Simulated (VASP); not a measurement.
# LaTe (Fm-3m) in VASP: a series of runs

Runs on LaTe. Level: PBEsol. Tasks: single point, relaxation of cell and atoms.

All numbers are computed with VASP 6.6.1; they aren't measurements. Logs are shortened: lines on timing, memory, paths and dates and some standing lists are left out, and cuts for length are marked.

## 1. The cell of the first run

It takes space group Fm-3m (No. 225, cubic). Conventional cell: a = 6.396 Å, b = 6.396 Å, c = 6.396 Å, α = 90.00°, β = 90.00°, γ = 90.00°. La (site symmetry m-3m) has 6 Te at 3.20 Å within 4.2 Å. Within 4.2 Å of Te (site symmetry m-3m) lie 6 La at 3.20 Å.

## 2. Single point, PBEsol

INCAR

```
PREC = Accurate ; ENCUT = 520
EDIFF = 1E-6 ; ISMEAR = -1
SIGMA = 0.15 ; LREAL = F
LASPH = T ; NELM = 100
ALGO = Normal ; ISIF = 2
LWAVE = F ; LCHARG = T
GGA = PS ; LELF = T
LVHAR = T ; NBANDS = 16
```

KPOINTS

```
regular mesh
0
Gamma
  12 12 12
```

POSCAR

```
LaTe
1.0
    0.0000000000      3.1981468391      3.1981468391
    3.1981468391      0.0000000000      3.1981468391
    3.1981468391      3.1981468391      0.0000000000
La Te
1 1
Direct
    0.0000000000      0.0000000000      0.0000000000
    0.5000000000      0.5000000000      0.5000000000
```

Potentials or basis: VASP PAW PBE potentials, release 64 (La, Te).

The run is started by

```console
$ cat potpaw_PBE.64/La/POTCAR potpaw_PBE.64/Te/POTCAR > POTCAR
$ mpirun -np 1 vasp_std > vasp.out
```

OUTCAR:

```text
PREC = Accurate
   ENCUT = 520
   EDIFF = 1E-6
   ISMEAR = -1
   LREAL = F
   LASPH = T
   NELM = 100
   ISIF = 2
   GGA = PS

 ion  position               nearest neighbor table
   1  0.000  0.000  0.000-   2 3.20   2 3.20   2 3.20   2 3.20   2 3.20   2 3.20
   2  0.500  0.500  0.500-   1 3.20   1 3.20   1 3.20   1 3.20   1 3.20   1 3.20

  LATTYP: Found a face centered cubic cell.
 ALAT       =     6.3962936782

  Lattice vectors:

 A1 = (   0.0000000000,   3.1981468391,   3.1981468391)
 A2 = (   3.1981468391,   0.0000000000,   3.1981468391)
 A3 = (   3.1981468391,   3.1981468391,   0.0000000000)

Analysis of symmetry for initial positions (statically):
=====================================================================
 Subroutine PRICEL returns:
 Original cell was already a primitive cell.

 Routine SETGRP: Setting up the symmetry group for a
 face centered cubic supercell.

 Subroutine GETGRP returns: Found 48 space group operations
 (whereof 48 operations were pure point group operations)
 out of a pool of 48 trial point group operations.

The static configuration has the point symmetry O_h .

Analysis of symmetry for dynamics (positions and initial velocities):
=====================================================================
 Subroutine PRICEL returns:
 Original cell was already a primitive cell.

 Routine SETGRP: Setting up the symmetry group for a
 face centered cubic supercell.

 Subroutine GETGRP returns: Found 48 space group operations
 (whereof 48 operations were pure point group operations)
 out of a pool of 48 trial point group operations.

The dynamic configuration has the point symmetry O_h .

 Subroutine INISYM returns: Found 48 space group operations
 (whereof 48 operations are pure point group operations),
 and found     1 'primitive' translations

----------------------------------------------------------------------------------------

                                     Primitive cell

  volume of cell :      65.4222

  direct lattice vectors                    reciprocal lattice vectors
     0.000000000  3.198146839  3.198146839    -0.156340539  0.156340539  0.156340539
     3.198146839  0.000000000  3.198146839     0.156340539 -0.156340539  0.156340539
     3.198146839  3.198146839  0.000000000     0.156340539  0.156340539 -0.156340539

  length of vectors
     4.522862634  4.522862634  4.522862634     0.270789756  0.270789756  0.270789756

  position of ions in fractional coordinates (direct lattice)
     0.000000000  0.000000000  0.000000000
     0.500000000  0.500000000  0.500000000

  ion indices of the primitive-cell ions
   primitive index   ion index
                 1           1
                 2           2

----------------------------------------------------------------------------------------

 KPOINTS: regular mesh

Automatic generation of k-mesh.
 Grid dimensions read from file:
 generate k-points for:   12   12   12

 Generating k-lattice:

  Cartesian coordinates                     Fractional coordinates (reciprocal lattice)
    -0.013028378  0.013028378  0.013028378     0.083333333  0.000000000  0.000000000
     0.013028378 -0.013028378  0.013028378     0.000000000  0.083333333  0.000000000
     0.013028378  0.013028378 -0.013028378     0.000000000  0.000000000  0.083333333

  Length of vectors
     0.022565813  0.022565813  0.022565813

  Shift w.r.t. Gamma in fractional coordinates (k-lattice)
     0.000000000  0.000000000  0.000000000

 Subroutine IBZKPT returns following result:
 ===========================================

 Found     72 irreducible k-points:

 Following reciprocal coordinates:
            Coordinates               Weight
  0.000000  0.000000  0.000000      1.000000
  0.083333  0.000000  0.000000      8.000000
  0.166667  0.000000  0.000000      8.000000
  0.250000  0.000000  0.000000      8.000000
  0.333333  0.000000  0.000000      8.000000
  0.416667  0.000000  0.000000      8.000000
[... 16 lines left out ...]
  0.500000  0.166667  0.000000     24.000000
 -0.416667  0.166667  0.000000     24.000000
 [... further k-points ...]
   k-points           NKPTS =     72   k-points in BZ     NKDIM =     72   number of bands    NBANDS=     16
   number of dos      NEDOS =    301   number of ions     NIONS =      2
   total plane-waves  NPLWV =  46656
   dimension x,y,z NGX =    36 NGY =   36 NGZ =   36
   dimension x,y,z NGXF=    72 NGYF=   72 NGZF=   72
   ions per type =               1   1
   NGX,Y,Z   is equivalent  to a cutoff of  13.23, 13.23, 13.23 a.u.
   NGXF,Y,Z  is equivalent  to a cutoff of  26.46, 26.46, 26.46 a.u.
 SYSTEM =  unknown system
   PREC   = accura    normal or accurate (medium, high low for compatibility)
   ISTART =      0    job   : 0-new  1-cont  2-samecut
   ICHARG =      2    charge: 1-file 2-atom 10-const
   ISPIN  =      1    spin polarized calculation?
   LNONCOLLINEAR =      F non collinear calculations
   LSORBIT =      F    spin-orbit coupling
   LASPH  =      T    aspherical Exc in radial PAW
   ENCUT  =  520.0 eV  38.22 Ry    6.18 a.u.   8.41  8.41  8.41*2*pi/ulx,y,z
   NELM   =    100;   NELMIN=  2; NELMDL= -5     # of ELM steps
   EDIFF  = 0.1E-05   stopping-criterion for ELM
   LREAL  =      F    real-space projection
   EDIFFG = 0.1E-04   stopping-criterion for IOM
   NSW    =      0    number of steps for IOM
   IBRION =     -1    ionic relax: 0-MD 1-quasi-New 2-CG
   NFREE  =      0    steps in history (QN), initial steepest desc. (CG)
   ISIF   =      2    stress and relaxation
   ISYM   =      2    0-nonsym 1-usesym 2-fastsym
   POTIM  = 0.5000    time-step for ionic-motion
   TEBEG  =    0.0;   TEEND  =   0.0 temperature during run
   PSTRESS=    0.0 pullay stress
   NELECT =      17.0000    total number of electrons
   NUPDOWN=      -1.0000    fix difference up-down
   EMIN   =  10.00;   EMAX   =-10.00  energy-range for DOS
   EFERMI =   0.00;   METHOD = LEGACY
   ISMEAR =    -1;   SIGMA  =   0.15  broadening in eV -4-tet -1-fermi 0-gaus
   EFERMI_NEDOS =   21; number of points for ismear=-14 and -15
   IALGO  =     38    algorithm
   IMIX   =      4    mixing-type and parameters
     AMIX     =   0.40;   BMIX     =  1.00
     AMIX_MAG =   1.60;   BMIX_MAG =  1.00
  volume/ion in A,a.u.               =      32.71       220.75
  Fermi-wavevector in a.u.,A,eV,Ry     =   1.044679  1.974156 14.848767  1.091354
  Thomas-Fermi vector in A             =   2.179442
   LORBIT       =      0    0 simple, 1 ext, 2 COOP (PROOUT), +10 PAW based schemes
   GGA     = PS    functional components
   LHFCALC =     F    Hartree Fock is set to
   AEXX    =    0.0000 exact exchange contribution
   IVDW    =     0    specifies the selected vdW correction
   LEPSILON=     F    determine dielectric tensor
   LRPA    =     F    only Hartree local field effects (RPA)
 non-spin polarized calculation
  energy-cutoff  :      520.00
  volume of cell :       65.42
 maximum number of plane-waves:      1807
 NGX is ok and might be reduce to    36
   NGX = 17   NGY = 17   NGZ = 17

 number of electron      16.9999999 magnetization

 Free energy of the ion-electron system (eV)
  ---------------------------------------------------
  ext. energy  EPLUGINS =         0.00000000
  ---------------------------------------------------
  free energy    TOTEN  =       -12.12253334 eV

  energy without entropy =      -12.02514693  energy(sigma->0) =      -12.07384014

 E-fermi :   8.3732     XC(G=0):  -9.7606

 val. band max:        8.3625137425   @ k =   0.0000   0.0000   0.0000
 cond. band min:       8.3826373762   @ k =  -0.0833   0.0833   0.0000
 fundamental gap:      0.0201236337
 Fermi energy:         8.3731753010

 k-point     1 :       0.0000    0.0000    0.0000
  band No.  band energies     occupation
      1     -24.9450      2.00000
      2      -8.6168      2.00000
      3      -8.6168      2.00000
      4      -8.6168      2.00000
      5      -3.9564      2.00000
      6       6.1265      2.00000
[... 8 lines left out ...]
     15      10.0799      0.00002
     16      10.0894      0.00002

 k-point     2 :       0.0833    0.0000    0.0000
  band No.  band energies     occupation
      1     -24.9433      2.00000
      2      -8.6576      2.00000
      3      -8.6179      2.00000
      4      -8.6179      2.00000
      5      -3.8790      2.00000
      6       5.7877      2.00000
[... 8 lines left out ...]
     15      10.0905      0.00002
     16      10.0979      0.00002

 k-point     3 :       0.1667    0.0000    0.0000
  band No.  band energies     occupation
      1     -24.9387      2.00000
      2      -8.7640      2.00000
      3      -8.6206      2.00000
      4      -8.6206      2.00000
      5      -3.6685      2.00000
      6       5.0703      2.00000
[... 8 lines left out ...]
     15      10.0933      0.00002
     16      10.1259      0.00002

 k-point     4 :       0.2500    0.0000    0.0000
  band No.  band energies     occupation
      1     -24.9324      2.00000
      2      -8.8995      2.00000
      3      -8.6243      2.00000
      4      -8.6243      2.00000
      5      -3.3799      2.00000
      6       4.3143      2.00000
[... 8 lines left out ...]
     15      10.0967      0.00002
     16      10.1835      0.00001

 k-point     5 :       0.3333    0.0000    0.0000
  band No.  band energies     occupation
      1     -24.9261      2.00000
      2      -9.0255      2.00000
      3      -8.6280      2.00000
      4      -8.6280      2.00000
      5      -3.0849      2.00000
      6       3.6771      2.00000
[... 8 lines left out ...]
     15      10.1004      0.00002
     16      10.3013      0.00001

 k-point     6 :       0.4167    0.0000    0.0000
  band No.  band energies     occupation
      1     -24.9214      2.00000
      2      -9.1127      2.00000
      3      -8.6307      2.00000
      4      -8.6307      2.00000
      5      -2.8611      2.00000
      6       3.2499      2.00000
[... 8 lines left out ...]
     15      10.1031      0.00002
     16      10.5034      0.00000

 k-point     7 :       0.5000    0.0000    0.0000
  band No.  band energies     occupation
      1     -24.9197      2.00000
      2      -9.1437      2.00000
      3      -8.6316      2.00000
      4      -8.6316      2.00000
      5      -2.7768      2.00000
      6       3.0984      2.00000
[... 8 lines left out ...]
     15      10.1041      0.00002
     16      10.6281      0.00000

 k-point     8 :       0.0833    0.0833    0.0000
  band No.  band energies     occupation
      1     -24.9428      2.00000
      2      -8.6560      2.00000
      3      -8.6253      2.00000
      4      -8.6253      2.00000
      5      -3.8576      2.00000
      6       5.4940      2.00000
[... 8 lines left out ...]
     15      10.0910      0.00002
     16      10.1009      0.00002

 k-point     9 :       0.1667    0.0833    0.0000
  band No.  band energies     occupation
      1     -24.9391      2.00000
      2      -8.7335      2.00000
      3      -8.6336      2.00000
      4      -8.6257      2.00000
      5      -3.7040      2.00000
      6       4.9502      2.00000
[... 8 lines left out ...]
     15      10.0912      0.00002
     16      10.1213      0.00002
[... 172 lines left out ...]
 k-point    19 :       0.1667    0.1667    0.0000
  band No.  band energies     occupation
      1     -24.9366      2.00000
      2      -8.7470      2.00000
      3      -8.6484      2.00000
      4      -8.6484      2.00000
      5      -3.6371      2.00000
      6       4.5650      2.00000
[... 8 lines left out ...]
     15      10.0937      0.00002
     16      10.1396      0.00002

 k-point    20 :       0.2500    0.1667    0.0000
  band No.  band energies     occupation
      1     -24.9318      2.00000
      2      -8.8256      2.00000
      3      -8.6610      2.00000
      4      -8.6546      2.00000
      5      -3.4894      2.00000
      6       4.2089      2.00000
[... 8 lines left out ...]
     15      10.0906      0.00002
     16      10.1746      0.00001

 k-point    21 :       0.3333    0.1667    0.0000
  band No.  band energies     occupation
      1     -24.9260      2.00000
      2      -8.9265      2.00000
      3      -8.6681      2.00000
      4      -8.6609      2.00000
      5      -3.3014      2.00000
      6       3.9278      2.00000
[... 8 lines left out ...]
     15      10.0823      0.00002
     16      10.2252      0.00001

 k-point    22 :       0.4167    0.1667    0.0000
  band No.  band energies     occupation
      1     -24.9208      2.00000
      2      -9.0140      2.00000
      3      -8.6746      2.00000
      4      -8.6678      2.00000
      5      -3.1200      2.00000
      6       3.7073      2.00000
[... 8 lines left out ...]
     15      10.0742      0.00002
     16      10.2884      0.00001

 k-point    23 :       0.5000    0.1667    0.0000
  band No.  band energies     occupation
      1     -24.9176      2.00000
      2      -9.0670      2.00000
      3      -8.6924      2.00000
      4      -8.6602      2.00000
      5      -2.9901      2.00000
      6       3.5305      2.00000
[... 8 lines left out ...]
     15      10.0685      0.00002
     16      10.3624      0.00000

 k-point    24 :      -0.4167    0.1667    0.0000
  band No.  band energies     occupation
      1     -24.9172      2.00000
      2      -9.0755      2.00000
      3      -8.7082      2.00000
      4      -8.6473      2.00000
      5      -2.9466      2.00000
      6       3.4428      2.00000
[... 8 lines left out ...]
     15      10.0660      0.00003
     16      10.4843      0.00000

 [... further k-points ...]

------------------------ aborting loop because EDIFF is reached ----------------------------------------

  FORCE on cell =-STRESS in cart. coord.  units (eV):
  Direction    XX          YY          ZZ          XY          YZ          ZX
  --------------------------------------------------------------------------------------
  -------------------------------------------------------------------------------------
  Total       -0.0192773     -0.0192773     -0.0192773      0.0000000      0.0000000      0.0000000
  in kB       -0.4720985     -0.4720985     -0.4720985      0.0000000      0.0000000      0.0000000
  external PRESSURE =      -0.4720985 kB  Pullay stress =       0.0000000 kB

 VOLUME and BASIS-vectors are now :
 -----------------------------------------------------------------------------
  energy-cutoff  :      520.00
  volume of cell :       65.42
      direct lattice vectors                 reciprocal lattice vectors
     0.000000000  3.198146839  3.198146839    -0.156340539  0.156340539  0.156340539
     3.198146839  0.000000000  3.198146839     0.156340539 -0.156340539  0.156340539
     3.198146839  3.198146839  0.000000000     0.156340539  0.156340539 -0.156340539

 POSITION                                       TOTAL-FORCE (eV/Angst)
 -----------------------------------------------------------------------------------
      0.00000      0.00000      0.00000        -0.000000     -0.000000     -0.000000
      3.19815      3.19815      3.19815         0.000000      0.000000      0.000000
 -----------------------------------------------------------------------------------
    total drift:                                0.000000      0.000000      0.000000

  FREE ENERGIE OF THE ION-ELECTRON SYSTEM (eV)
  ---------------------------------------------------
  free  energy   TOTEN  =       -12.1225333423 eV

  energy  without entropy=      -12.0251469280  energy(sigma->0) =      -12.07384014
```

Run time: 1.8 min. Hardware: 1 thread of AMD EPYC 7R43 (Zen 3), shared host; peak memory 0.24 GiB.

What came out:

```
Free energy            : -12.1225 eV
Pressure               : 0.0 GPa
Band gap on the k mesh : zero (an odd number of electrons rules out a gap without spin polarisation)
```

Levels at points of the mesh, in eV from the Fermi level:
```
           k point  band 4  band 5  band 6  band 7  band 8  band 9  band 10  band 11  band 12  band 13
(0.00, 0.00, 0.00)  -16.99  -12.33   -2.25   -2.25   -2.25   -0.01    -0.01    -0.01     0.68     0.68
(0.50, 0.00, 0.00)  -17.00  -11.15   -5.27   -3.90   -3.90    0.90     1.33     1.33     1.58     1.58
(0.50, 0.50, 0.00)  -17.12  -11.98   -3.61   -2.66   -2.66   -1.65     1.45     1.45     1.54     1.54
```

Caveat: the PAW data sets were made with another functional, which shifts forces and pressure a little; spin-orbit coupling is left out, which moves the levels of the heavy elements; an odd number of electrons without spin polarisation forces a metal; a magnetic or distorted state may lie lower.

(Part 1 of 2 ends here.)

The gap in the log of VASP goes by the Fermi energy; the results here count the filled bands.